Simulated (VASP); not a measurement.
# MnPt (P4/mmm) in VASP: single point with PBEsol

Aim: the single point of MnPt with PBEsol.

Program: VASP 6.6.1. These are calculated values, not measurements. Logs are shortened: lines on timing, memory, paths and dates and some standing lists are left out, and cuts for length are marked.

## Step 1: The cell of the first run

Symmetry: P4/mmm, No. 123, tetragonal system. The conventional cell has a = 2.830 Å, b = 2.830 Å, c = 3.660 Å, α = 90.00°, β = 90.00°, γ = 90.00°. Mn (site symmetry 4/mmm) has 8 Pt at 2.71 Å and 6 Mn at 2.83 to 3.66 Å within 3.7 Å. Within 3.7 Å of Pt (site symmetry 4/mmm) lie 8 Mn at 2.71 Å and 6 Pt at 2.83 to 3.66 Å.

## Step 2: Single point, PBEsol, collinear spin, antiferromagnetic start

INCAR reads:

```
  PREC = Accurate
  ENCUT = 500
  EDIFF = 1E-6
  ISMEAR = -1
  SIGMA = 0.1
  LREAL = F
  LASPH = T
  NELM = 200
  ALGO = Normal
  ISIF = 2
  LWAVE = F
  LCHARG = F
  ISPIN = 2
  MAGMOM = 3.2 -3.2 0 0
  LORBIT = 11
  LMAXMIX = 4
  GGA = PS
  NBANDS = 35
  GGA_COMPAT = F
```

KPOINTS reads:

```
Automatic mesh
0
Gamma
  6 11 8
```

POSCAR reads:

```
MnPt
1.0
    5.6600000000      0.0000000000      0.0000000000
    0.0000000000      2.8300000000      0.0000000000
    0.0000000000      0.0000000000      3.6600000000
Mn Pt
2 2
Direct
    0.0000000000      0.0000000000      0.0000000000
    0.5000000000      0.0000000000      0.0000000000
    0.2500000000      0.5000000000      0.5000000000
    0.7500000000      0.5000000000      0.5000000000
```

Potentials or basis: VASP PAW PBE potentials, release 64 (Mn_pv, Pt).

The run is started by

```sh
$ cat potpaw_PBE.64/Mn_pv/POTCAR potpaw_PBE.64/Pt/POTCAR > POTCAR
$ mpirun -np 1 vasp_std > vasp.out
```

OUTCAR:

```text
PREC = Accurate
   ENCUT = 500
   EDIFF = 1E-6
   ISMEAR = -1
   LREAL = F
   LASPH = T
   NELM = 200
   ISIF = 2
   ISPIN = 2
   LORBIT = 11
   GGA = PS

 ion  position               nearest neighbor table
   1  0.000  0.000  0.000-   3 2.71   4 2.71   3 2.71   4 2.71   3 2.71   4 2.71   3 2.71   4 2.71
                             2 2.83   2 2.83
   2  0.500  0.000  0.000-   3 2.71   4 2.71   3 2.71   4 2.71   3 2.71   4 2.71   3 2.71   4 2.71
                             1 2.83   1 2.83
   3  0.250  0.500  0.500-   1 2.71   2 2.71   1 2.71   2 2.71   1 2.71   2 2.71   1 2.71   2 2.71
                             4 2.83   4 2.83
   4  0.750  0.500  0.500-   1 2.71   2 2.71   1 2.71   2 2.71   1 2.71   2 2.71   1 2.71   2 2.71
                             3 2.83   3 2.83

  LATTYP: Found a simple orthorhombic cell.
 ALAT       =     2.8300000000
 B/A-ratio  =     1.2932862191
 C/A-ratio  =     2.0000000000

  Lattice vectors:

 A1 = (   0.0000000000,   2.8300000000,   0.0000000000)
 A2 = (   0.0000000000,   0.0000000000,   3.6600000000)
 A3 = (   5.6600000000,   0.0000000000,   0.0000000000)

Analysis of symmetry for initial positions (statically):
=====================================================================
 Subroutine PRICEL returns following result:

  LATTYP: Found a simple tetragonal cell.
 ALAT       =     2.8300000000
 C/A-ratio  =     1.2932862191
[... 12 lines left out ...]
 Subroutine GETGRP returns: Found  8 space group operations
 (whereof  8 operations were pure point group operations)
 out of a pool of  8 trial point group operations.

The static configuration has the point symmetry D_2h.

Analysis of symmetry for dynamics (positions and initial velocities):
=====================================================================
 Subroutine PRICEL returns following result:

  LATTYP: Found a simple tetragonal cell.
 ALAT       =     2.8300000000
 C/A-ratio  =     1.2932862191
[... 12 lines left out ...]
 Subroutine GETGRP returns: Found  8 space group operations
 (whereof  8 operations were pure point group operations)
 out of a pool of  8 trial point group operations.

The dynamic configuration has the point symmetry D_2h.

Analysis of structural, dynamic, and magnetic symmetry:
=====================================================================
 Subroutine PRICEL returns following result:

  LATTYP: Found a simple tetragonal cell.
 ALAT       =     2.8300000000
 C/A-ratio  =     1.2932862191
[... 12 lines left out ...]
 Subroutine GETGRP returns: Found  8 space group operations
 (whereof  8 operations were pure point group operations)
 out of a pool of  8 trial point group operations.

The overall configuration has the point symmetry D_2h.

 Subroutine INISYM returns: Found  8 space group operations
 (whereof  8 operations are pure point group operations),
 and found     2 'primitive' translations

----------------------------------------------------------------------------------------

                                     Primitive cell

  volume of cell :      29.3126

  direct lattice vectors                    reciprocal lattice vectors
     2.830000000  0.000000000  0.000000000     0.353356890  0.000000000  0.000000000
     0.000000000  2.830000000  0.000000000     0.000000000  0.353356890  0.000000000
     0.000000000  0.000000000  3.660000000     0.000000000  0.000000000  0.273224044

  length of vectors
     2.830000000  2.830000000  3.660000000     0.353356890  0.353356890  0.273224044

  position of ions in fractional coordinates (direct lattice)
     0.000000000  0.000000000  0.000000000
     0.500000000  0.500000000  0.500000000

  ion indices of the primitive-cell ions
   primitive index   ion index
                 1           1
                 2           3

----------------------------------------------------------------------------------------

 KPOINTS: Automatic mesh

Automatic generation of k-mesh.
 Grid dimensions read from file:
 generate k-points for:    6   11    8

 Generating k-lattice:

  Cartesian coordinates                     Fractional coordinates (reciprocal lattice)
     0.029446408  0.000000000  0.000000000     0.166666667  0.000000000  0.000000000
     0.000000000  0.032123354  0.000000000     0.000000000  0.090909091  0.000000000
     0.000000000  0.000000000  0.034153005     0.000000000  0.000000000  0.125000000

  Length of vectors
     0.029446408  0.032123354  0.034153005

  Shift w.r.t. Gamma in fractional coordinates (k-lattice)
     0.000000000  0.000000000  0.000000000

 Subroutine IBZKPT returns following result:
 ===========================================

 Found    120 irreducible k-points:

 Following reciprocal coordinates:
            Coordinates               Weight
  0.000000  0.000000  0.000000      1.000000
  0.166667  0.000000  0.000000      2.000000
  0.333333  0.000000  0.000000      2.000000
  0.500000  0.000000  0.000000      1.000000
  0.000000  0.090909  0.000000      2.000000
  0.166667  0.090909  0.000000      4.000000
[... 16 lines left out ...]
  0.333333  0.454545  0.000000      4.000000
  0.500000  0.454545  0.000000      2.000000
 [... further k-points ...]
   k-points           NKPTS =    120   k-points in BZ     NKDIM =    120   number of bands    NBANDS=     35
   number of dos      NEDOS =    301   number of ions     NIONS =      4
   total plane-waves  NPLWV =  28224
   dimension x,y,z NGX =    42 NGY =   24 NGZ =   28
   dimension x,y,z NGXF=    84 NGYF=   48 NGZF=   56
   ions per type =               2   2
   NGX,Y,Z   is equivalent  to a cutoff of  12.34, 14.10, 12.72 a.u.
   NGXF,Y,Z  is equivalent  to a cutoff of  24.67, 28.20, 25.44 a.u.
 SYSTEM =  unknown system
   PREC   = accura    normal or accurate (medium, high low for compatibility)
   ISTART =      0    job   : 0-new  1-cont  2-samecut
   ICHARG =      2    charge: 1-file 2-atom 10-const
   ISPIN  =      2    spin polarized calculation?
   LNONCOLLINEAR =      F non collinear calculations
   LSORBIT =      F    spin-orbit coupling
   LASPH  =      T    aspherical Exc in radial PAW
   ENCUT  =  500.0 eV  36.75 Ry    6.06 a.u.  10.32  5.16  6.67*2*pi/ulx,y,z
   NELM   =    200;   NELMIN=  2; NELMDL= -5     # of ELM steps
   EDIFF  = 0.1E-05   stopping-criterion for ELM
   LREAL  =      F    real-space projection
   EDIFFG = 0.1E-04   stopping-criterion for IOM
   NSW    =      0    number of steps for IOM
   IBRION =     -1    ionic relax: 0-MD 1-quasi-New 2-CG
   NFREE  =      0    steps in history (QN), initial steepest desc. (CG)
   ISIF   =      2    stress and relaxation
   ISYM   =      2    0-nonsym 1-usesym 2-fastsym
   POTIM  = 0.5000    time-step for ionic-motion
   TEBEG  =    0.0;   TEEND  =   0.0 temperature during run
   PSTRESS=    0.0 pullay stress
   NELECT =      46.0000    total number of electrons
   NUPDOWN=      -1.0000    fix difference up-down
   EMIN   =  10.00;   EMAX   =-10.00  energy-range for DOS
   EFERMI =   0.00;   METHOD = LEGACY
   ISMEAR =    -1;   SIGMA  =   0.10  broadening in eV -4-tet -1-fermi 0-gaus
   EFERMI_NEDOS =   21; number of points for ismear=-14 and -15
   IALGO  =     38    algorithm
   IMIX   =      4    mixing-type and parameters
     AMIX     =   0.40;   BMIX     =  1.00
     AMIX_MAG =   1.60;   BMIX_MAG =  1.00
  volume/ion in A,a.u.               =      14.66        98.91
  Fermi-wavevector in a.u.,A,eV,Ry     =   1.509962  2.853415 31.021098  2.279986
  Thomas-Fermi vector in A             =   2.620215
   LORBIT       =     11    0 simple, 1 ext, 2 COOP (PROOUT), +10 PAW based schemes
   GGA     = PS    functional components
   LHFCALC =     F    Hartree Fock is set to
   AEXX    =    0.0000 exact exchange contribution
   IVDW    =     0    specifies the selected vdW correction
   LEPSILON=     F    determine dielectric tensor
   LRPA    =     F    only Hartree local field effects (RPA)
 spin polarized calculation
  energy-cutoff  :      500.00
  volume of cell :       58.63
 maximum number of plane-waves:      1511
 NGX is ok and might be reduce to    42
   NGX = 21   NGY = 11   NGZ = 13

 number of electron      46.0000014 magnetization      -0.0000000

 number of electron      46.0000014 magnetization       0.0000000

 Free energy of the ion-electron system (eV)
  ---------------------------------------------------
  ext. energy  EPLUGINS =         0.00000000
  ---------------------------------------------------
  free energy    TOTEN  =       -34.69625751 eV

  energy without entropy =      -34.64368418  energy(sigma->0) =      -34.66997085

 E-fermi :   9.4305     XC(G=0): -13.0435

 val. band max:        9.4231897690   @ k =   0.1667   0.4545   0.5000
 cond. band min:       9.4335966319   @ k =   0.3333   0.3636   0.5000
 fundamental gap:      0.0104068629
 Fermi energy:         9.4305167656

 spin component 1

 k-point     1 :       0.0000    0.0000    0.0000
  band No.  band energies     occupation
      1     -40.2293      1.00000
      2     -40.1537      1.00000
      3     -40.1327      1.00000
      4     -36.3720      1.00000
      5     -36.2864      1.00000
      6     -36.2394      1.00000
[... 901 lines left out ...]
     34      21.0733      0.00000
     35      21.4015      0.00000

 [... further k-points ...]

 spin component 2

 k-point     1 :       0.0000    0.0000    0.0000
  band No.  band energies     occupation
      1     -40.2293      1.00000
      2     -40.1537      1.00000
      3     -40.1327      1.00000
      4     -36.3720      1.00000
      5     -36.2864      1.00000
      6     -36.2394      1.00000
[... 901 lines left out ...]
     34      21.0733      0.00000
     35      21.4037      0.00000

 [... further k-points ...]

------------------------ aborting loop because EDIFF is reached ----------------------------------------

  FORCE on cell =-STRESS in cart. coord.  units (eV):
  Direction    XX          YY          ZZ          XY          YZ          ZX
  --------------------------------------------------------------------------------------
  -------------------------------------------------------------------------------------
  Total       -3.4422329     -2.0690503     -2.6849639      0.0000000     -0.0000000      0.0000000
  in kB      -94.0734077    -56.5454526    -73.3778663      0.0000000     -0.0000000      0.0000000
  external PRESSURE =     -74.6655755 kB  Pullay stress =       0.0000000 kB

 VOLUME and BASIS-vectors are now :
 -----------------------------------------------------------------------------
  energy-cutoff  :      500.00
  volume of cell :       58.63
      direct lattice vectors                 reciprocal lattice vectors
     5.660000000  0.000000000  0.000000000     0.176678445  0.000000000  0.000000000
     0.000000000  2.830000000  0.000000000     0.000000000  0.353356890  0.000000000
     0.000000000  0.000000000  3.660000000     0.000000000  0.000000000  0.273224044

 POSITION                                       TOTAL-FORCE (eV/Angst)
 -----------------------------------------------------------------------------------
      0.00000      0.00000      0.00000         0.000000      0.000000      0.000000
      2.83000      0.00000      0.00000         0.000000      0.000000     -0.000000
      1.41500      1.41500      1.83000         0.000000     -0.000000      0.000000
      4.24500      1.41500      1.83000         0.000000      0.000000      0.000000
 -----------------------------------------------------------------------------------
    total drift:                                0.000000      0.000000     -0.000000

  FREE ENERGIE OF THE ION-ELECTRON SYSTEM (eV)
  ---------------------------------------------------
  free  energy   TOTEN  =       -34.6962575100 eV

  energy  without entropy=      -34.6436841848  energy(sigma->0) =      -34.66997085

 total charge

# of ion       s       p       d       tot
------------------------------------------
    1        0.315   6.261   4.954  11.529
    2        0.315   6.261   4.954  11.529
    3        0.702   0.608   8.035   9.346
    4        0.702   0.608   8.035   9.346
--------------------------------------------------
tot          2.034  13.738  25.979  41.751

 magnetization (x)

# of ion       s       p       d       tot
------------------------------------------
    1        0.028   0.022   3.609   3.659
    2       -0.028  -0.022  -3.609  -3.659
    3        0.000   0.000   0.000   0.000
    4        0.000   0.000   0.000   0.000
--------------------------------------------------
tot          0.000   0.000   0.000   0.000
```

Run time: 13 min. Hardware: 1 thread of Intel Xeon 8259CL, shared host; peak memory 0.44 GiB.

What came out:

| Quantity | Value |
| --- | --- |
| Free energy | -34.6963 eV |
| Pressure | -7.5 GPa |
| Band gap on the k mesh | zero (filled and empty bands overlap) |
| Net moment | 0.00 μB per cell |
| Site moments | Mn +3.66, -3.66; Pt +0.00 μB |
| Valence electrons inside the program's atomic spheres | Mn 11.53; Pt 9.35 |

Stress tensor (GPa, compression positive):
```
-9.41  0.00  0.00
 0.00 -5.65  0.00
 0.00  0.00 -7.34
```

Caveat: the cell stands under tension; the antiferromagnetic order is the one typed at the start, and another may lie lower; the PAW data sets were made with another functional, which shifts forces and pressure a little; spin-orbit coupling is left out, which moves the levels of the heavy elements.
